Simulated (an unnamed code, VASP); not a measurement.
# ZrS2: VASP beside the unnamed code, part 2 of 3

One calculation is typed for both programs; each brings its own data sets. How far apart do they land? The cell is taken from a series of runs on this material, whose earlier steps may have relaxed, scaled, displaced or heated it; both programs get it as it stands.

VASP 6.6.1 and the unnamed code.

So far: Set-up; the unnamed code: zone-centre phonons, PBEsol, pair 1.

**3. VASP: zone-centre phonons, PBEsol, pair 1**

Level of this step: PBEsol; plane waves and PAW (Zr_sv, S) (VASP).

The same cell, functional and mesh now go to VASP, with its own data sets.

Lines of VASP's logs that name or quote its potential files are left out.

Input file INCAR:

```
SYSTEM = ZrS2
PREC = Accurate
ENCUT = 500
EDIFF = 1E-08
NELM = 120
ISMEAR = 0
SIGMA = 0.01
LREAL = .FALSE.
ALGO = Normal
GGA = PS
NBANDS = 18
LASPH = .TRUE.
LORBIT = 11
LWAVE = .FALSE.
LCHARG = .FALSE.
ISIF = 2
IBRION = 8
GGA_COMPAT = .FALSE.
EFERMI = MIDGAP
KPAR = 2
```

Input file POSCAR:

```
ZrS2
1.0
    3.6279425759      0.0000000000      0.0000000000
   -1.8139712879      3.1418904342      0.0000000000
    0.0000000000      0.0000000000      5.8866989537
Zr S
1 2
Direct
    0.0000000000      0.0000000000      0.0000000000
    0.6666666667      0.3333333333      0.7532235576
    0.3333333333      0.6666666667      0.2467764424
```

Input file KPOINTS:

```
Automatic mesh
0
Gamma
9 9 4
0 0 0
```

The projector-augmented-wave data sets are Zr_sv and S (PBE family, release 64).

Command:

```bash
$ mpirun -np 2 vasp_std
```

Log:

```text
[banner, memory and clock lines left out]
running    2 mpi-ranks, on    1 nodes
 distrk:  each k-point on    1 cores,    2 groups
 distr:  one band on    1 cores,    1 groups

 POSCAR found type information on POSCAR ZrS
 POSCAR found :  2 types and       3 ions
|                                                                             |
|               ----> ADVICE to this user running VASP <----                  |
|                                                                             |
|     You enforced a specific xc type in the INCAR file but a different       |
|     [... a line on the potential file left out ...]
|     I HOPE YOU KNOW WHAT YOU ARE DOING!                                     |
|                                                                             |

 LDA part: xc-table for (Slater+PW92), standard interpolation
 POSCAR, INCAR and KPOINTS ok, starting setup
 FFT: planning ... GRIDC
 FFT: planning ... GRID_SOFT
 FFT: planning ... GRID
 WAVECAR not read
 entering main loop
       N       E                     dE             d eps       ncg     rms          rms(c)
DAV:   1     0.167458655310E+03    0.16746E+03   -0.11799E+04  1548   0.120E+03
DAV:   2    -0.144925389232E+02   -0.18195E+03   -0.17846E+03  2014   0.288E+02
DAV:   3    -0.242970149348E+02   -0.98045E+01   -0.97599E+01  2600   0.609E+01
DAV:   4    -0.244939763904E+02   -0.19696E+00   -0.19676E+00  2224   0.777E+00
DAV:   5    -0.244988898235E+02   -0.49134E-02   -0.49126E-02  2340   0.104E+00    0.171E+01
DAV:   6    -0.226400066864E+02    0.18589E+01   -0.58889E+00  1774   0.140E+01    0.803E+00
DAV:   7    -0.225610366421E+02    0.78970E-01   -0.58453E-01  2284   0.423E+00    0.358E+00
DAV:   8    -0.225600756468E+02    0.96100E-03   -0.76123E-02  1972   0.170E+00    0.742E-01
DAV:   9    -0.225594224187E+02    0.65323E-03   -0.90383E-03  1886   0.640E-01    0.457E-01
DAV:  10    -0.225596035611E+02   -0.18114E-03   -0.22125E-03  2080   0.342E-01    0.259E-01
DAV:  11    -0.225595168311E+02    0.86730E-04   -0.27034E-04  1840   0.118E-01    0.476E-02
DAV:  12    -0.225595333878E+02   -0.16557E-04   -0.72399E-05  1800   0.502E-02    0.340E-02
DAV:  13    -0.225595301811E+02    0.32067E-05   -0.79834E-06  1962   0.154E-02    0.107E-02
DAV:  14    -0.225595301455E+02    0.35582E-07   -0.84166E-07  2104   0.468E-03    0.191E-03
DAV:  15    -0.225595302033E+02   -0.57769E-07   -0.19790E-07  1878   0.259E-03    0.165E-03
DAV:  16    -0.225595302191E+02   -0.15759E-07   -0.15300E-08  1478   0.974E-04    0.346E-04
DAV:  17    -0.225595302125E+02    0.66032E-08   -0.26256E-09  1026   0.304E-04
   1 F= -.22559530E+02 E0= -.22559530E+02  d E =0.000000E+00
 Linear response reoptimize wavefunctions to high precision
DAV:   1    -0.225595302164E+02   -0.39759E-08   -0.10387E-09  1152   0.187E-04
DAV:   2    -0.225595302165E+02   -0.21828E-10   -0.16782E-10   990   0.790E-05
 Linear response DOF=           4
 Linear response progress:
  Degree of freedom:   1/  4
       N       E                     dE             d eps       ncg     rms          rms(c)
RMM:   1    -0.724532941270E+00   -0.72453E+00    0.29371E+00  3873   0.145E+01
RMM:   2    -0.671322614977E+00    0.53210E-01   -0.18479E-01  5409   0.270E+00    0.230E-01
RMM:   3    -0.673455418993E+00   -0.21328E-02   -0.36901E-02  6535   0.820E-01    0.966E-02
RMM:   4    -0.675833460828E+00   -0.23780E-02   -0.93879E-03  8011   0.303E-01    0.553E-02
RMM:   5    -0.676118917287E+00   -0.28546E-03   -0.49890E-04  8152   0.931E-02    0.232E-02
RMM:   6    -0.676069665179E+00    0.49252E-04   -0.10736E-04  8210   0.463E-02    0.330E-03
RMM:   7    -0.676046420744E+00    0.23244E-04   -0.37130E-05  8544   0.237E-02    0.186E-03
RMM:   8    -0.676053260278E+00   -0.68395E-05   -0.19264E-05  8842   0.141E-02    0.109E-03
RMM:   9    -0.676062078371E+00   -0.88181E-05   -0.13790E-05  8769   0.940E-03    0.180E-04
RMM:  10    -0.676063273880E+00   -0.11955E-05   -0.91296E-06  9095   0.674E-03    0.172E-04
RMM:  11    -0.676063436170E+00   -0.16229E-06   -0.81249E-06  9181   0.524E-03    0.269E-04
RMM:  12    -0.676063542616E+00   -0.10645E-06   -0.59084E-06  9013   0.424E-03    0.301E-04
RMM:  13    -0.676064072920E+00   -0.53030E-06   -0.54112E-06  9001   0.355E-03    0.378E-04
RMM:  14    -0.676064678750E+00   -0.60583E-06   -0.42247E-06  8872   0.303E-03    0.414E-04
RMM:  15    -0.676065465487E+00   -0.78674E-06   -0.38489E-06  8761   0.262E-03    0.456E-04
RMM:  16    -0.676065890810E+00   -0.42532E-06   -0.25664E-06  8931   0.227E-03    0.478E-04
RMM:  17    -0.676065093081E+00    0.79773E-06   -0.27820E-06  7990   0.203E-03    0.511E-04
RMM:  18    -0.676066310903E+00   -0.12178E-05   -0.18772E-06  8211   0.178E-03    0.509E-04
 first order change of Fermi-energy   0.10876E-03
 force on displaced ion       1 direction 1 :  -3.608   0.000   0.000
 Linear response progress:
  Degree of freedom:   2/  4
       N       E                     dE             d eps       ncg     rms          rms(c)
RMM:   1    -0.809456187385E+00   -0.80946E+00    0.30773E+00  1752   0.148E+01
RMM:   2    -0.759888117946E+00    0.49568E-01   -0.16883E-01  2477   0.250E+00    0.244E-01
RMM:   3    -0.762352543447E+00   -0.24644E-02   -0.41607E-02  3038   0.766E-01    0.112E-01
RMM:   4    -0.765603046992E+00   -0.32505E-02   -0.12741E-02  3521   0.287E-01    0.900E-02
RMM:   5    -0.765900806240E+00   -0.29776E-03   -0.21848E-04  3585   0.657E-02    0.502E-02
RMM:   6    -0.765966037650E+00   -0.65231E-04   -0.68625E-05  3282   0.417E-02    0.601E-03
RMM:   7    -0.765951607361E+00    0.14430E-04   -0.16647E-05  3792   0.171E-02    0.251E-03
RMM:   8    -0.765938092939E+00    0.13514E-04   -0.11066E-05  3920   0.986E-03    0.151E-03
RMM:   9    -0.765945960292E+00   -0.78674E-05   -0.56401E-06  3759   0.540E-03    0.545E-04
RMM:  10    -0.765944167953E+00    0.17923E-05    0.82466E-06  3975   0.340E-03    0.238E-04
RMM:  11    -0.765942829140E+00    0.13388E-05    0.68655E-06  4053   0.237E-03    0.774E-05
RMM:  12    -0.765941854068E+00    0.97507E-06    0.83770E-06  3948   0.176E-03    0.747E-05
RMM:  13    -0.765941669611E+00    0.18446E-06    0.88779E-06  4093   0.140E-03    0.951E-05
RMM:  14    -0.765942325620E+00   -0.65601E-06    0.73119E-06  3916   0.115E-03    0.164E-04
RMM:  15    -0.765942361514E+00   -0.35895E-07    0.48868E-06  4087   0.958E-04    0.194E-04
RMM:  16    -0.765942145862E+00    0.21565E-06    0.39428E-06  3910   0.828E-04    0.206E-04
RMM:  17    -0.765941486622E+00    0.65924E-06    0.26369E-06  3736   0.741E-04    0.181E-04
 first order change of Fermi-energy  -0.48149E-04
 force on displaced ion       1 direction 3 :   0.000  -0.000 -14.555
 Linear response progress:
  Degree of freedom:   3/  4
       N       E                     dE             d eps       ncg     rms          rms(c)
RMM:   1    -0.116505579142E+00   -0.11651E+00   -0.12415E-01 15202   0.176E+00
RMM:   2    -0.103698338818E+00    0.12807E-01   -0.10810E-02 11724   0.525E-01    0.131E-01
RMM:   3    -0.104219868457E+00   -0.52153E-03   -0.11219E-03 12327   0.171E-01    0.657E-02
RMM:   4    -0.104779190054E+00   -0.55932E-03   -0.44237E-04 12357   0.930E-02    0.186E-02
RMM:   5    -0.104798916308E+00   -0.19726E-04   -0.12577E-04 14181   0.375E-02    0.123E-02
RMM:   6    -0.104808425590E+00   -0.95093E-05   -0.24529E-05 14258   0.153E-02    0.409E-03
RMM:   7    -0.104820210761E+00   -0.11785E-04   -0.14653E-05 14454   0.673E-03    0.223E-03
RMM:   8    -0.104828244736E+00   -0.80340E-05   -0.68539E-06 14939   0.348E-03    0.511E-04
RMM:   9    -0.104825078546E+00    0.31662E-05   -0.15792E-06 15132   0.159E-03    0.306E-04
RMM:  10    -0.104826398883E+00   -0.13203E-05   -0.73250E-06 15216   0.849E-04    0.108E-04
RMM:  11    -0.104826713738E+00   -0.31486E-06   -0.20456E-07 15649   0.446E-04    0.466E-05
RMM:  12    -0.104826783211E+00   -0.69473E-07   -0.15956E-06 15338   0.240E-04    0.933E-06
RMM:  13    -0.104826810108E+00   -0.26897E-07   -0.40452E-07 15836   0.144E-04    0.694E-06
RMM:  14    -0.104826854247E+00   -0.44139E-07   -0.49242E-07 15354   0.100E-04    0.334E-06
RMM:  15    -0.104826860208E+00   -0.59612E-08   -0.14184E-07 15537   0.779E-05    0.280E-06
RMM:  16    -0.104826867028E+00   -0.68201E-08   -0.16459E-07 14979   0.669E-05    0.853E-07
RMM:  17    -0.104826867997E+00   -0.96881E-09   -0.69093E-08 14606   0.611E-05    0.528E-07
 first order change of Fermi-energy  -0.35239E-04
 force on displaced ion       2 direction 1 :  -4.577  -0.001  -0.001
 Linear response progress:
  Degree of freedom:   4/  4
       N       E                     dE             d eps       ncg     rms          rms(c)
RMM:   1    -0.137169162728E+00   -0.13717E+00   -0.11334E-01  3896   0.174E+00
RMM:   2    -0.123763709862E+00    0.13405E-01   -0.10443E-02  2943   0.508E-01    0.232E-01
RMM:   3    -0.124044727793E+00   -0.28102E-03   -0.12525E-03  3015   0.174E-01    0.137E-01
RMM:   4    -0.124279939674E+00   -0.23521E-03   -0.27417E-04  3263   0.684E-02    0.602E-02
RMM:   5    -0.124426470270E+00   -0.14653E-03   -0.78782E-05  3413   0.359E-02    0.131E-02
RMM:   6    -0.124399646397E+00    0.26824E-04   -0.19973E-05  3545   0.158E-02    0.624E-03
RMM:   7    -0.124391156807E+00    0.84896E-05   -0.52202E-06  3569   0.779E-03    0.253E-03
RMM:   8    -0.124394038135E+00   -0.28813E-05   -0.15649E-05  3695   0.368E-03    0.889E-04
RMM:   9    -0.124395793139E+00   -0.17550E-05   -0.45411E-06  3736   0.176E-03    0.360E-04
RMM:  10    -0.124397147712E+00   -0.13546E-05   -0.39371E-07  3654   0.101E-03    0.194E-04
RMM:  11    -0.124396525458E+00    0.62225E-06   -0.14732E-06  3806   0.542E-04    0.692E-05
RMM:  12    -0.124396646420E+00   -0.12096E-06   -0.19699E-06  3757   0.292E-04    0.368E-05
RMM:  13    -0.124396652775E+00   -0.63546E-08   -0.54158E-07  3925   0.172E-04    0.153E-05
RMM:  14    -0.124396665537E+00   -0.12762E-07   -0.59449E-07  3699   0.112E-04    0.834E-06
RMM:  15    -0.124396684596E+00   -0.19059E-07   -0.12664E-07  3893   0.877E-05    0.478E-06
RMM:  16    -0.124396689343E+00   -0.47472E-08   -0.22695E-07  3708   0.751E-05    0.181E-06
RMM:  17    -0.124396694348E+00   -0.50053E-08   -0.18556E-07  3783   0.691E-05    0.957E-07
RMM:  18    -0.124396692838E+00    0.15102E-08   -0.17548E-07  3231   0.660E-05    0.939E-07
RMM:  19    -0.124396694202E+00   -0.13639E-08   -0.16396E-07  3191   0.650E-05    0.622E-07
RMM:  20    -0.124396694128E+00    0.73556E-10   -0.16598E-07  3218   0.646E-05    0.498E-07
RMM:  21    -0.124396693642E+00    0.48638E-09   -0.14915E-07  2643   0.640E-05    0.289E-07
RMM:  22    -0.124396693713E+00   -0.71198E-10   -0.15395E-07  2555   0.639E-05    0.183E-07
RMM:  23    -0.124396693753E+00   -0.39812E-10   -0.18487E-07  2540   0.638E-05    0.129E-07
RMM:  24    -0.124396693557E+00    0.19637E-09   -0.13583E-07  2525   0.638E-05    0.391E-08
 first order change of Fermi-energy   0.18927E+00
 force on displaced ion       2 direction 3 :  -0.000   0.000  -9.411
 Linear response finished
```

Hardware: 2 MPI ranks of Intel Xeon Platinum 8559C (Emerald Rapids), shared host.

From OUTCAR (step 3):

```text
ion  position               nearest neighbor table
   1  0.000  0.000  0.000-   2 2.55   3 2.55   3 2.55   2 2.55   2 2.55   3 2.55
   2  0.667  0.333  0.753-   1 2.55   1 2.55   1 2.55
   3  0.333  0.667  0.247-   1 2.55   1 2.55   1 2.55

  LATTYP: Found a hexagonal cell.
 ALAT       =     3.6279425759
 C/A-ratio  =     1.6225998153

 Subroutine GETGRP returns: Found 12 space group operations
 (whereof 12 operations were pure point group operations)

The static configuration has the point symmetry D_3d.

 Found     43 irreducible k-points:

   k-points           NKPTS =     43   k-points in BZ     NKDIM =     43   number of bands    NBANDS=     18

   dimension x,y,z NGX =    28 NGY =   28 NGZ =   48
   dimension x,y,z NGXF=    56 NGYF=   56 NGZF=   96

   ENCUT  =  500.0 eV  36.75 Ry    6.06 a.u.   6.61  6.61 10.73*2*pi/ulx,y,z

   NELECT =      24.0000    total number of electrons

 k-points in reciprocal lattice and weights: Automatic mesh
   0.00000000  0.00000000  0.00000000       0.003
   0.11111111  0.00000000  0.00000000       0.019
   0.22222222  0.00000000  0.00000000       0.019
   0.33333333  0.00000000  0.00000000       0.019
   0.44444444  0.00000000  0.00000000       0.019
   0.11111111  0.11111111  0.00000000       0.019
   0.22222222  0.11111111  0.00000000       0.037
   0.33333333  0.11111111  0.00000000       0.037
   0.44444444  0.11111111  0.00000000       0.019
[...]
0.33333333  0.22222222  0.50000000       0.037
   0.33333333  0.33333333  0.50000000       0.006

 average (electrostatic) potential at core
       1 -78.8122       2 -85.7930       3 -85.7930

  Total        0.0181377      0.0181377      0.0341909      0.0000000      0.0000000     -0.0000000
  in kB        0.4330824      0.4330824      0.8163901      0.0000000      0.0000000     -0.0000000
  external PRESSURE =       0.5608516 kB  Pullay stress =       0.0000000 kB

  energy-cutoff  :      500.00
  volume of cell :       67.10
      direct lattice vectors                 reciprocal lattice vectors
     3.627942576  0.000000000  0.000000000     0.275638321  0.159139859  0.000000000
    -1.813971288  3.141890434  0.000000000     0.000000000  0.318279718  0.000000000
     0.000000000  0.000000000  5.886698954     0.000000000  0.000000000  0.169874493

 POSITION                                       TOTAL-FORCE (eV/Angst)
 -----------------------------------------------------------------------------------
      0.00000      0.00000      0.00000        -0.000000      0.000000      0.000000
      1.81397      1.04730      4.43400         0.000000     -0.000000     -0.017601
     -0.00000      2.09459      1.45270        -0.000000      0.000000      0.017601
 -----------------------------------------------------------------------------------
    total drift:                                0.000000      0.000000      0.000000

 Eigenvectors and eigenvalues of the dynamical matrix
 ----------------------------------------------------

   1 f  =    9.717908 THz    61.059418 2PiTHz  324.154525 cm-1    40.190021 meV
             X         Y         Z           dx          dy          dz
      0.000000  0.000000  0.000000    -0.000000    0.000000   -0.642588
      1.813971  1.047297  4.434000    -0.000000    0.000000    0.541794
     -0.000000  2.094594  1.452699     0.000000   -0.000000    0.541794

   2 f  =    9.381882 THz    58.948101 2PiTHz  312.945889 cm-1    38.800328 meV
             X         Y         Z           dx          dy          dz
      0.000000  0.000000  0.000000    -0.000000    0.000000   -0.000000
      1.813971  1.047297  4.434000    -0.000000    0.000000    0.707107
     -0.000000  2.094594  1.452699     0.000000   -0.000000   -0.707107

   3 f  =    7.514255 THz    47.213454 2PiTHz  250.648552 cm-1    31.076446 meV
             X         Y         Z           dx          dy          dz
      0.000000  0.000000  0.000000     0.000000    0.000000    0.000000
      1.813971  1.047297  4.434000    -0.502763   -0.497221   -0.000000
     -0.000000  2.094594  1.452699     0.502763    0.497221    0.000000

   4 f  =    7.514255 THz    47.213454 2PiTHz  250.648552 cm-1    31.076446 meV
             X         Y         Z           dx          dy          dz
      0.000000  0.000000  0.000000     0.000000   -0.000000   -0.000000
      1.813971  1.047297  4.434000     0.497221   -0.502763    0.000000
     -0.000000  2.094594  1.452699    -0.497221    0.502763   -0.000000

   5 f  =    4.793913 THz    30.121041 2PiTHz  159.907711 cm-1    19.826020 meV
             X         Y         Z           dx          dy          dz
      0.000000  0.000000  0.000000    -0.461165   -0.456085   -0.000000
      1.813971  1.047297  4.434000     0.382665    0.378450    0.000000
     -0.000000  2.094594  1.452699     0.382665    0.378450    0.000000

   6 f  =    4.793913 THz    30.121041 2PiTHz  159.907711 cm-1    19.826020 meV
             X         Y         Z           dx          dy          dz
      0.000000  0.000000  0.000000     0.456085   -0.461165   -0.000000
      1.813971  1.047297  4.434000    -0.378450    0.382665    0.000000
     -0.000000  2.094594  1.452699    -0.378450    0.382665   -0.000000

   7 f/i=    0.001106 THz     0.006951 2PiTHz    0.036902 cm-1     0.004575 meV
             X         Y         Z           dx          dy          dz
      0.000000  0.000000  0.000000    -0.000000    0.000000   -0.766212
      1.813971  1.047297  4.434000    -0.000000    0.000000   -0.454378
     -0.000000  2.094594  1.452699    -0.000000    0.000000   -0.454378

   8 f/i=    0.038312 THz     0.240719 2PiTHz    1.277940 cm-1     0.158444 meV
             X         Y         Z           dx          dy          dz
      0.000000  0.000000  0.000000    -0.520186    0.555626    0.000000
      1.813971  1.047297  4.434000    -0.313449    0.334803    0.000000
     -0.000000  2.094594  1.452699    -0.313449    0.334803    0.000000

   9 f/i=    0.038312 THz     0.240719 2PiTHz    1.277940 cm-1     0.158444 meV
             X         Y         Z           dx          dy          dz
      0.000000  0.000000  0.000000    -0.555626   -0.520186    0.000000
      1.813971  1.047297  4.434000    -0.334803   -0.313449    0.000000
     -0.000000  2.094594  1.452699    -0.334803   -0.313449    0.000000

 ELASTIC MODULI CONTR FROM IONIC RELAXATION (kBar)
 Direction    XX          YY          ZZ          XY          YZ          ZX
 --------------------------------------------------------------------------------
 XX        -504.4059   -320.6189   -656.3727     -0.0000    266.1631      0.0000
 YY        -320.6189   -504.4059   -656.3727     -0.0000   -266.1631     -0.0000
 ZZ        -656.3727   -656.3727  -1044.3931     -0.0000     -0.0000     -0.0000
 XY          -0.0000     -0.0000     -0.0000    -91.8935     -0.0000    239.8839
 YZ         266.1631   -266.1631     -0.0000     -0.0000   -770.9226     -0.0000
 ZX           0.0000     -0.0000     -0.0000    239.8839     -0.0000   -626.2064
 --------------------------------------------------------------------------------
```

[end of part 2 of 3]

[Lines on the potential files, build, host, timing and source positions are cut from VASP's logs without a mark.]

[Logs are printed without paths, hosts, clocks, repeated set-up lines and the standing remarks that a program may print on its own settings, such as how far it seeks lower states.]

[Hosts, paths, dates, database ids (printed as entryN), source tags and the programs' standing remarks are cut or masked in the printed files.]

[VASP runs that did not converge can be left out without a line of their own.]
